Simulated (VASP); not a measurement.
## NO on the (1 1 0) face of CdTe

Wanted: the adsorption energy and geometry of NO on the (1 1 0) face of CdTe. The molecule starts over a top site, flat. The start is a cell from a database of measured crystal structures.

Method: PBE with D3(BJ); plane waves and PAW (Cd, Te), in the first sound run; inputs show where later runs differ, in VASP 6.6.1.

Report form: the programs' logs are mostly left out.

The database entry behind the starting cell differs from later determinations by our own check (an axis about 1.1 % short against later determinations), so it need not match the best structure at ambient conditions.

## Step 1: The structure

The cell holds 12 atoms: 6 Cd and 6 Te. Its edges and angles: a = 9.065 Å, b = 6.410 Å, c = 22.533 Å, α = 90.0°, β = 90.0°, γ = 90.0°. It derives from CdTe. the (1 1 0) slab of CdTe, cut from the database cell. Vacuum lies along c.

Coordinates:

```
Cd Te
1.0
     9.06511    0.00000    0.00000
     0.00000    6.41000    0.00000
     0.00000    0.00000   22.53255
Cd Te
6 6
Direct
  0.25000 0.50000 0.33285
  0.75000 0.50000 0.33285
  0.50000 0.00000 0.43343
  0.00000 0.00000 0.43343
  0.75000 0.50000 0.53401
  0.25000 0.50000 0.53401
  0.50000 0.25000 0.33285
  0.00000 0.25000 0.33285
  0.75000 0.75000 0.43343
  0.25000 0.75000 0.43343
  0.00000 0.25000 0.53401
  0.50000 0.25000 0.53401
```

## Step 2: Surface relaxation

The free atoms relax, while those held by selective dynamics keep their cut positions.

Contents of INCAR:

```
SYSTEM = CdTe
PREC = Normal
ENCUT = 400
EDIFF = 1E-05
NELM = 120
ISMEAR = 0
SIGMA = 0.05
LREAL = Auto
ALGO = Fast
GGA = PE
IVDW = 12
NBANDS = 66
LORBIT = 11
LWAVE = .FALSE.
LCHARG = .FALSE.
NCORE = 4
IBRION = 2
NSW = 40
ISIF = 2
EDIFFG = -0.03
POTIM = 0.4
MAXMIX = 40
IDIPOL = 3
LDIPOL = .TRUE.
DIPOL = 0.5 0.5 0.433
```

Contents of POSCAR:

```
CdTe
1.0
    9.0651089348      0.0000000000      0.0000000000
    0.0000000000      6.4100000000      0.0000000000
    0.0000000000      0.0000000000     22.5325544674
Cd Te
6 6
Selective dynamics
Direct
    0.2500000000      0.5000000000      0.3328517400  F F F
    0.7500000000      0.5000000000      0.3328517400  F F F
    0.5000000000      0.0000000000      0.4334296500  T T T
    0.0000000000      0.0000000000      0.4334296500  T T T
    0.7500000000      0.5000000000      0.5340075600  T T T
    0.2500000000      0.5000000000      0.5340075600  T T T
    0.5000000000      0.2500000000      0.3328517400  F F F
    0.0000000000      0.2500000000      0.3328517400  F F F
    0.7500000000      0.7500000000      0.4334296500  T T T
    0.2500000000      0.7500000000      0.4334296500  T T T
    0.0000000000      0.2500000000      0.5340075600  T T T
    0.5000000000      0.2500000000      0.5340075600  T T T
```

Contents of KPOINTS:

```
Automatic mesh
0
Gamma
2 3 1
0 0 0
```

Potentials, in the order of the species: Cd and Te (PBE family, release 64).

Command:

```
mpirun -np 4 vasp_std
```

Wall time 8.9 min (4 MPI ranks of AMD EPYC 7R43, shared host); peak memory 0.99 GiB.

The gap is read on the k-mesh alone, so it is an upper bound where the band edges lie off the mesh. The run keeps the 2 symmetry operations of its start, so it cannot find a distortion of lower symmetry.

Relaxation path (22 of 30):

```csv
step,energy less that of the first step (eV),largest force (eV/Å)
1,0.0000,1.0871
2,-0.1558,0.9135
4,-0.5665,1.1791
5,-0.6051,1.0386
7,-1.0768,0.8643
8,-1.0838,0.8208
9,-1.2050,0.3518
11,-1.2271,0.1520
12,-1.2342,0.1269
13,-1.2436,0.1021
15,-1.2483,0.1583
16,-1.2555,0.1347
18,-1.2673,0.1784
19,-1.2731,0.1407
20,-1.2773,0.1296
22,-1.2863,0.0677
23,-1.2863,0.0644
24,-1.2881,0.0401
26,-1.2889,0.0748
27,-1.2899,0.0485
29,-1.2916,0.0428
30,-1.2933,0.0255
```

The atoms that moved most (Å):

```csv
atom,dx,dy,dz,length
Cd6,0.000,-0.125,-0.530,0.544
Cd5,0.000,-0.125,-0.530,0.544
Cd4,0.000,0.395,0.309,0.501
Cd3,0.000,0.395,0.309,0.501
Te11,0.000,0.179,0.458,0.492
Te12,0.000,0.179,0.458,0.492
Te9,0.000,0.321,-0.155,0.356
Te10,0.000,0.321,-0.155,0.356
```

The relaxed structure:

```cif
data_structure
_symmetry_space_group_name_H-M 'P 1'
_symmetry_Int_Tables_number 1
_cell_length_a 9.0651
_cell_length_b 6.4100
_cell_length_c 22.5326
_cell_angle_alpha 90.000
_cell_angle_beta 90.000
_cell_angle_gamma 90.000
_cell_volume 1309.31
loop_
_atom_site_label
_atom_site_type_symbol
_atom_site_fract_x
_atom_site_fract_y
_atom_site_fract_z
_atom_site_occupancy
Cd1 Cd 0.25000 0.50000 0.33285 1
Cd2 Cd 0.75000 0.50000 0.33285 1
Cd3 Cd 0.50000 0.06155 0.44715 1
Cd4 Cd 0.00000 0.06155 0.44715 1
Cd5 Cd 0.75000 0.48057 0.51049 1
Cd6 Cd 0.25000 0.48057 0.51049 1
Te7 Te 0.50000 0.25000 0.33285 1
Te8 Te 0.00000 0.25000 0.33285 1
Te9 Te 0.75000 0.80002 0.42654 1
Te10 Te 0.25000 0.80002 0.42654 1
Te11 Te 0.00000 0.27789 0.55436 1
Te12 Te 0.50000 0.27789 0.55436 1
```

A gap read on the k-mesh alone can miss the band edges.

This step gave:

| Quantity | Value |
| --- | --- |
| electronic cycles | 280 |
| electrons | 108 |
| free energy (TOTEN) | -29.33 eV |
| Fermi energy | -2.395 eV |
| metallic | no |
| dipole moment | 0, 0, 0.1151 e·Å |
| gap on the k-mesh | 1.158 eV |
| least direct gap on the k-mesh | 1.158 eV |

The run ended after 30 ionic steps, 1.293 eV below its first step, once the forces on the free atoms met EDIFFG = -0.03.

VASP counts the dipole in electrons times Å, so a positive number points the physical dipole along −c.

## Step 3: Vacuum level and density of states

A static run writes the electrostatic potential without exchange and correlation (LVHAR), which is flat in the vacuum and gives the level to count from. The dipole correction cancels the field that unlike faces would set up across the vacuum.

Contents of INCAR:

```
SYSTEM = CdTe
PREC = Normal
ENCUT = 400
EDIFF = 1E-06
NELM = 120
ISMEAR = 0
SIGMA = 0.05
LREAL = Auto
ALGO = Fast
GGA = PE
IVDW = 12
NBANDS = 82
LORBIT = 11
LWAVE = .FALSE.
LCHARG = .TRUE.
IDIPOL = 3
LDIPOL = .TRUE.
DIPOL = 0.5 0.5 0.434
LVHAR = .TRUE.
LVACPOTAV = .TRUE.
LELF = .TRUE.
NEDOS = 1500
```

Contents of POSCAR:

```
CdTe
1.0
    9.0651089348      0.0000000000      0.0000000000
    0.0000000000      6.4100000000      0.0000000000
    0.0000000000      0.0000000000     22.5325544674
Cd Te
6 6
Direct
    0.2500000000      0.5000000000      0.3328517400
    0.7500000000      0.5000000000      0.3328517400
    0.5000000000      0.0615503203      0.4471454154
    0.0000000000      0.0615503203      0.4471454154
    0.7500000000      0.4805721125      0.5104883889
    0.2500000000      0.4805721125      0.5104883889
    0.5000000000      0.2500000000      0.3328517400
    0.0000000000      0.2500000000      0.3328517400
    0.7500000000      0.8000211988      0.4265415704
    0.2500000000      0.8000211988      0.4265415704
    0.0000000000      0.2778943619      0.5543556737
    0.5000000000      0.2778943619      0.5543556737
```

KPOINTS is that of step 2.

Command:

```
mpirun -np 4 vasp_std
```

Run time: 76 s. Hardware: 4 MPI ranks; peak memory 0.93 GiB; 5 min of CPU time.

This step gave:

| Quantity | Value |
| --- | --- |
| electronic cycles | 25 |
| Fermi energy | -2.440 eV |
| dipole moment | 0, 0, 0.1178 e·Å |
| vacuum levels | 2.47, 2.103 eV |
| ionisation potentials of the upper and lower face | 5.129, 4.762 eV |
| electron affinities of the upper and lower face | 3.972, 3.605 eV |
| gap on the k-mesh | 1.157 eV |
| least direct gap on the k-mesh | 1.157 eV |

The density of states has structure finer than the step of the table below, so its rows give means over 1 eV, whole bins alone (the curve runs from -11.9 to 7.93 eV). Peaks (eV: height): total -10.4: 38.4, -8.2: 180, -7.6: 38.4, -3.9: 37.0; Cd s -3.9: 7.78, -3.3: 4.36, 2.8: 3.86, 3.0: 5.21; Cd p 4.4: 1.99, 5.1: 2.09, 5.3: 3.02, 6.0: 2.79; Cd d -8.2: 168; Te s -10.8: 11.2, -10.4: 21.5, -7.6: 3.86.

Table of density of states by energy, zero at the valence-band top; means over each step; values in states/eV/cell:

```csv
energy (eV),total,Cd s,Cd p,Cd d,Te s,Te p
-11,4.98,0.109,0.0404,0.440,2.86,0.00729
-10,7.02,0.0827,0.0720,0.921,3.93,0.0235
-9,0,0,0,0,0,0
-8,59.9,0.0714,0.0314,54.8,0.957,0.325
-7,0.0710,4.2e-5,2.4e-4,0.0569,0.00822,1.4e-4
-6,0,0,0,0,0,0
-5,0,0,0,0,0,0
-4,6.00,1.30,0.0704,0.124,0.109,1.28
-3,5.01,0.989,0.0692,0.120,0.178,1.09
-2,8.34,0.282,0.507,0.197,0.0899,2.73
-1,15.5,0.110,0.792,0.482,0.0584,6.15
0,1.11,3.6e-4,0.0530,0.0609,2.2e-4,0.506
1,0.478,0.0758,0.0192,0.00558,0.0369,0.0607
2,5.17,0.781,0.320,0.0669,0.180,0.727
3,9.69,1.27,0.531,0.167,0.219,1.56
4,7.07,0.308,0.682,0.0899,0.121,0.379
5,13.5,0.222,1.14,0.194,0.167,0.794
6,16.7,0.130,1.15,0.239,0.136,0.813
7,7.36,0.0534,0.398,0.109,0.0428,0.392
```

Zero at the Fermi level. Table of planar average of the electrostatic potential by height:

height (Å), planar average of the electrostatic potential (eV) and a bar from the least value:
```
        0       4.54 #############################
        1       4.54 #############################
        2       4.54 #############################
        3       4.54 #############################
        4       4.54 #############################
        5       4.50 #############################
        6       3.88 ###########################
        7      -3.41 ######
        8      -3.58 #####
        9      -1.40 ############
       10      -5.34 
       11       0.19 ################
       12      -3.58 #####
       13      -1.18 ############
       14       4.52 #############################
       15       4.89 ##############################
       16       4.91 ##############################
       17       4.91 ##############################
       18       4.91 ##############################
       19       4.91 ##############################
       20       4.91 ##############################
       21       4.74 ##############################
       22       4.54 #############################
```

Density of states in the PAW spheres, an atom over height of the layer and energy from the Fermi level.

Ten even steps from '0' (0.00 states/eV) to '9' (1.23 states/eV), each cell a mean:
```
00000
00000
00000
00000
11001
85118
66118
26116
35219
24114
49228
01001
13101
10101
00000
24243
22031
10021
47822
11000
00000
00000
```
Columns: height of the layer (Å) from 7.5 to 12.5 (not evenly spaced); rows upwards: energy from the Fermi level (eV) from -4.9 to 0.5.

Force by atom:

```csv
atom,x (eV/Å),y (eV/Å),z (eV/Å),size
Cd1,0.000,-0.187,0.560,0.591
Cd2,0.000,-0.187,0.560,0.591
Cd3,0.000,0.004,-0.011,0.012
Cd4,0.000,0.004,-0.011,0.012
Cd5,0.000,0.013,0.004,0.014
Cd6,0.000,0.013,0.004,0.014
Te7,0.000,0.151,-0.576,0.595
Te8,0.000,0.151,-0.576,0.595
Te9,0.000,0.000,0.005,0.005
Te10,0.000,0.000,0.005,0.005
Te11,0.000,0.019,0.017,0.025
Te12,0.000,0.019,0.017,0.025
```

ELF in the cb plane at fractional x = 0.000, with atoms of Cd and Te within 0.2 Å of it. It is the smooth field of the valence electrons, not physical close to the nuclei.

Ten even steps from '0' (0.00) to '9' (0.93), each cell a mean:
```
00000000012456653111222222212344432111100000
00000011000111110001112221110011100001000000
00000000000000000000111111000000000000000000
00000000000000000000001000000000000000000000
00000000000000000000000000000000000000000000
00000000000000000000000000000111000000000000
00000000000001111000000000012333210000100000
00000000000122333210000000135665432100100000
00000000001235666643100002467888753210010000
00000000012357788875310013678899875310000000
00000000013578888887520124678789987521000000
00000000125789866888521125776579998631001000
00000000136899865798422224787679998631001000
00000100246899987897322222688899998631020000
00000003246899999984220012479999997533000000
00000000346899999862210002258899986540000000
00000000234688987532210012235777764350000000
```
Columns run along c (16.0 Å, from fractional 0.08 to 0.79 of the cell), rows up along b (6.4 Å). Atoms in or near the plane, at fractional coordinates: Cd at (0.45, 0.06), Te at (0.33, 0.25), Te at (0.55, 0.28).

Electrostatic potential energy in the cb plane at fractional x = 0.000, with atoms of Cd and Te within 0.2 Å of it. With pseudopotentials it is smooth inside the atoms' cores, unlike the true potential.

Values in eV, 9 rows by 16 columns, each cell a mean:
```
  2   2   2   2   2   2   2   2   1  -7 -11  -1   2   2   2   2
  2   2   2   2   2   2   2   2   2   0   0   1   2   2   2   2
  2   2   2   2   2   2   2   2   2   2   2   2   2   2   2   2
  2   2   2   2   2   2   2   2   2   2   2   2   2   2   2   2
  2   2   2   2   2   2   1  -1   1   2   2   0  -4  -1   2   2
  2   2   2   2   2   2  -5 -38 -12   2   1  -9 -51 -20   2   2
  2   2   2   2   2   2 -18 -62 -34  -2  -3 -19 -62 -34   1   3
  2   2   2   2   2   2  -7 -50 -20 -11 -14  -8 -36 -11   2   3
  2   2   2   2   2   2   1  -3  -2 -13 -16  -5  -1   1   2   3
```
Columns run along c (16.0 Å, from fractional 0.00 to 0.71 of the cell; values clipped at the 3rd and 97th percentile), rows up along b (6.4 Å). Atoms in or near the plane, at fractional coordinates: Cd at (0.45, 0.06), Te at (0.33, 0.25), Te at (0.55, 0.28).

Valence density in the cb plane at fractional x = 0.000, with atoms of Cd and Te within 0.2 Å of it. It is the smooth field of the valence electrons, not physical close to the nuclei.

Values in e/Å³, 9 rows by 16 columns, each cell a mean:
```
0.0 0.0 0.0 0.0 0.0 0.0 0.0 0.3 1.2 0.2 0.0 0.0 0.0 0.0 0.0 0.0
0.0 0.0 0.0 0.0 0.0 0.0 0.0 0.1 0.1 0.0 0.0 0.0 0.0 0.0 0.0 0.0
0.0 0.0 0.0 0.0 0.0 0.0 0.0 0.0 0.0 0.0 0.0 0.0 0.0 0.0 0.0 0.0
0.0 0.0 0.0 0.0 0.0 0.0 0.0 0.0 0.0 0.0 0.0 0.0 0.0 0.0 0.0 0.0
0.0 0.0 0.0 0.0 0.0 0.2 0.1 0.0 0.0 0.1 0.2 0.2 0.0 0.0 0.0 0.0
0.0 0.0 0.0 0.0 0.1 0.4 0.4 0.1 0.0 0.2 0.4 0.4 0.1 0.0 0.0 0.0
0.0 0.0 0.0 0.0 0.3 0.1 0.3 0.2 0.2 0.3 0.1 0.3 0.1 0.0 0.0 0.0
0.0 0.0 0.0 0.0 0.2 0.4 0.4 0.7 3.0 0.5 0.4 0.4 0.1 0.0 0.0 0.0
0.0 0.0 0.0 0.0 0.1 0.2 0.2 1.3 6.4 0.7 0.2 0.1 0.0 0.0 0.0 0.0
```
Columns run along c (16.0 Å, from fractional 0.08 to 0.79 of the cell), rows up along b (6.4 Å). Atoms in or near the plane, at fractional coordinates: Cd at (0.45, 0.06), Te at (0.33, 0.25), Te at (0.55, 0.28).

The map of layer states is cut here 0.5 eV above the Fermi level, so it leaves out the states above that, and it starts at -5 eV, leaving out a taller peak below that would set the scale.

The vacuum level lies 5.13 eV above the highest filled level at the upper face; the two faces differ by 0.37 eV, the step that the slab's dipole of 0.118 e·Å makes.

VASP counts the dipole in electrons times Å, so a positive number points the physical dipole along −c.

The program found no field-free point at its default tolerance, but its printed level agrees with the flat part of the planar average.

## Step 4: The free molecule

This step: PBE with D3(BJ), spin-polarised, with small moments to start from; plane waves and PAW (N, O) (VASP 6.6.1).

System of this step: NO. The cell holds 2 atoms: 1 N and 1 O. Cell: a = 12.000 Å, b = 12.500 Å, c = 13.000 Å, α = 90.0°, β = 90.0°, γ = 90.0°. Vacuum lies along a, b and c.

The adsorption energy needs the molecule on its own, relaxed in a large box with the same cutoff and functional.

Contents of INCAR:

```
SYSTEM = NO
PREC = Normal
ENCUT = 400
EDIFF = 1E-05
NELM = 120
ISMEAR = 0
SIGMA = 0.01
LREAL = Auto
ALGO = Fast
GGA = PE
IVDW = 12
NBANDS = 12
ISPIN = 2
MAGMOM = 0.6 0.6
LORBIT = 11
LWAVE = .FALSE.
LCHARG = .FALSE.
NCORE = 4
IBRION = 2
NSW = 40
ISIF = 2
EDIFFG = -0.03
POTIM = 0.4
MAXMIX = 40
ISYM = 0
```

Contents of POSCAR:

```
NO
1.0
   12.0000000000      0.0000000000      0.0000000000
    0.0000000000     12.5000000000      0.0000000000
    0.0000000000      0.0000000000     13.0000000000
N O
1 1
Direct
    0.5403279500      0.4744237900      0.5000000000
    0.4596720500      0.5255762100      0.5000000000
```

Contents of KPOINTS:

```
Automatic mesh
0
Gamma
1 1 1
0 0 0
```

The projector-augmented-wave data sets are N and O (PBE family, release 64).

Command:

```
mpirun -np 4 vasp_gam
```

It took 42 s on 4 MPI ranks; peak memory 1.1 GiB; 2.7 min of CPU time.

The steps of the relaxation:

```csv
step,energy less that of the first step (eV),largest force (eV/Å)
1,0.0000,1.2113
2,0.2689,6.0447
3,-0.0069,0.0275
```

The relaxed structure:

```xyz
2
Lattice="12.0000 0.0000 0.0000 0.0000 12.5000 0.0000 0.0000 0.0000 13.0000" Properties=species:S:1:pos:R:3
N     6.4888    5.9271    6.5000
O     5.5112    6.5729    6.5000
```

This step gave:

```yaml
electronic_cycles: 54
electrons: 11
free_energy_toten: -12.31 eV
moment_of_the_cell_from_the_last_line_of_the_log: 1 μB
gap_between_the_highest_filled_and_lowest_empty_level: 0.2288 eV
```

Spin moment in the PAW sphere by atom:

```csv
atom,spin moment in the PAW sphere (μB)
N1,0.442
O2,0.262
```

The run ended after 3 ionic steps, 0.007 eV below its first step, once the forces on the free atoms met EDIFFG = -0.03.

Energy at zero smearing: -12.30676 eV.

## Step 5: The molecule on the surface

This step: PBE with D3(BJ), spin-polarised, with small moments to start from; plane waves and PAW (Cd, Te, N, O) (VASP 6.6.1).

System of this step: Cd6Te6NO. The cell holds 14 atoms: 6 Cd, 6 Te, 1 N and 1 O. Cell: a = 9.065 Å, b = 6.410 Å, c = 22.533 Å, α = 90.0°, β = 90.0°, γ = 90.0°. It derives from CdTe. NO (flat) over a top site of the (1 1 0) slab of CdTe, cut from the database cell. Vacuum lies along c.

The molecule is set on the slab as cut, not on the relaxed one, and relaxes with the free layers. ISYM = 0 lifts the symmetry, but a start on a mirror plane can still stay on it.

Contents of INCAR:

```
SYSTEM = Cd6Te6NO
PREC = Normal
ENCUT = 400
EDIFF = 1E-05
NELM = 120
ISMEAR = 0
SIGMA = 0.05
LREAL = Auto
ALGO = Fast
GGA = PE
IVDW = 12
NBANDS = 80
ISPIN = 2
MAGMOM = 0 0 0 0 0 0 0 0 0 0 0 0 0.6 0.6
LORBIT = 11
LWAVE = .FALSE.
LCHARG = .FALSE.
NCORE = 4
IBRION = 2
NSW = 70
ISIF = 2
EDIFFG = -0.05
POTIM = 0.4
MAXMIX = 40
IDIPOL = 3
LDIPOL = .TRUE.
DIPOL = 0.5 0.5 0.467
ISYM = 0
```

Contents of POSCAR:

```
Cd6Te6NO
1.0
    9.0651089348      0.0000000000      0.0000000000
    0.0000000000      6.4100000000      0.0000000000
    0.0000000000      0.0000000000     22.5325544674
Cd Te N O
6 6 1 1
Selective dynamics
Direct
    0.2500000000      0.5000000000      0.3328517400  F F F
    0.7500000000      0.5000000000      0.3328517400  F F F
    0.5000000000      0.0000000000      0.4334296500  T T T
    0.0000000000      0.0000000000      0.4334296500  T T T
    0.7500000000      0.5000000000      0.5340075600  T T T
    0.2500000000      0.5000000000      0.5340075600  T T T
    0.5000000000      0.2500000000      0.3328517400  F F F
    0.0000000000      0.2500000000      0.3328517400  F F F
    0.7500000000      0.7500000000      0.4334296500  T T T
    0.2500000000      0.7500000000      0.4334296500  T T T
    0.0000000000      0.2500000000      0.5340075600  T T T
    0.5000000000      0.2500000000      0.5340075600  T T T
    0.0000000000      0.2500000000      0.6671482600  T T T
   -0.1067687900      0.3497512200      0.6671482600  T T T
```

Contents of KPOINTS:

```
Automatic mesh
0
Gamma
2 3 1
0 0 0
```

Potentials, in the order of the species: Cd, Te, N and O (PBE family, release 64).

Command:

```
mpirun -np 4 vasp_std
```

It took 52 min on 4 MPI ranks; peak memory 1.4 GiB.

The steps of the relaxation (22 of 70):

```csv
step,energy less that of the first step (eV),largest force (eV/Å)
1,0.0000,2.1704
4,-0.2227,1.3882
8,-0.6812,1.3868
11,-1.0347,1.5613
14,-1.0789,1.6755
17,-1.1426,0.3828
21,-1.1548,2.0562
24,-1.1665,1.0542
27,-1.1846,0.2624
31,-1.1977,0.7832
34,-1.1996,1.0968
37,-1.2100,0.6447
40,-1.2175,0.4440
44,-1.2419,1.1108
47,-1.2476,0.7575
50,-1.2578,0.3350
54,-1.2801,0.5288
57,-1.2841,0.1659
60,-1.2922,0.2944
63,-1.3005,0.7715
67,-1.3100,0.1622
70,-1.3131,0.1570
```

The atoms that moved most (Å):

```csv
atom,dx,dy,dz,length
O14,-0.141,0.044,0.673,0.689
Cd6,0.085,-0.184,-0.538,0.575
Cd5,0.022,-0.202,-0.523,0.561
Te12,0.052,0.112,0.532,0.546
Cd3,0.018,0.439,0.307,0.536
Te11,0.058,0.085,0.335,0.351
N13,-0.151,0.127,0.271,0.335
Te10,0.073,0.287,-0.145,0.330
```

Final coordinates:

```xyz
14
Lattice="9.0651 0.0000 0.0000 0.0000 6.4100 0.0000 0.0000 0.0000 22.5326" Properties=species:S:1:pos:R:3
Cd    2.2663    3.2050    7.5000
Cd    6.7988    3.2050    7.5000
Cd    4.5506    0.4387   10.0730
Cd    0.0043    0.2392    9.9684
Cd    6.8207    3.0032   11.5093
Cd    2.3511    3.0207   11.4948
Te    4.5326    1.6025    7.5000
Te    0.0000    1.6025    7.5000
Te    6.7520    5.0815    9.6508
Te    2.3392    5.0949    9.6216
Te    0.0584    1.6876   12.3678
Te    4.5843    1.7143   12.5648
N    -0.1508    1.7293   15.3040
O    -1.1090    2.2855   15.7055
```

The run used up its steps with a largest force of 0.16 eV/Å at its last finished step, so it is continued.

(Part 1 of 3 ends here.)

[Lines on the potential files, build, host, timing and source positions are cut from VASP's logs without a mark.]

[Logs are printed without paths, hosts, clocks, repeated set-up lines and the standing remarks that a program may print on its own settings, such as how far it seeks lower states.]

[Hosts, paths, dates, database ids (printed as entryN), source tags and the programs' standing remarks are cut or masked in the printed files.]

[Runs that stopped without an error message from VASP are left out.]

[In band tables of VASP the shares of atoms and orbitals are scaled to a sum of 1 inside the atoms' spheres.]
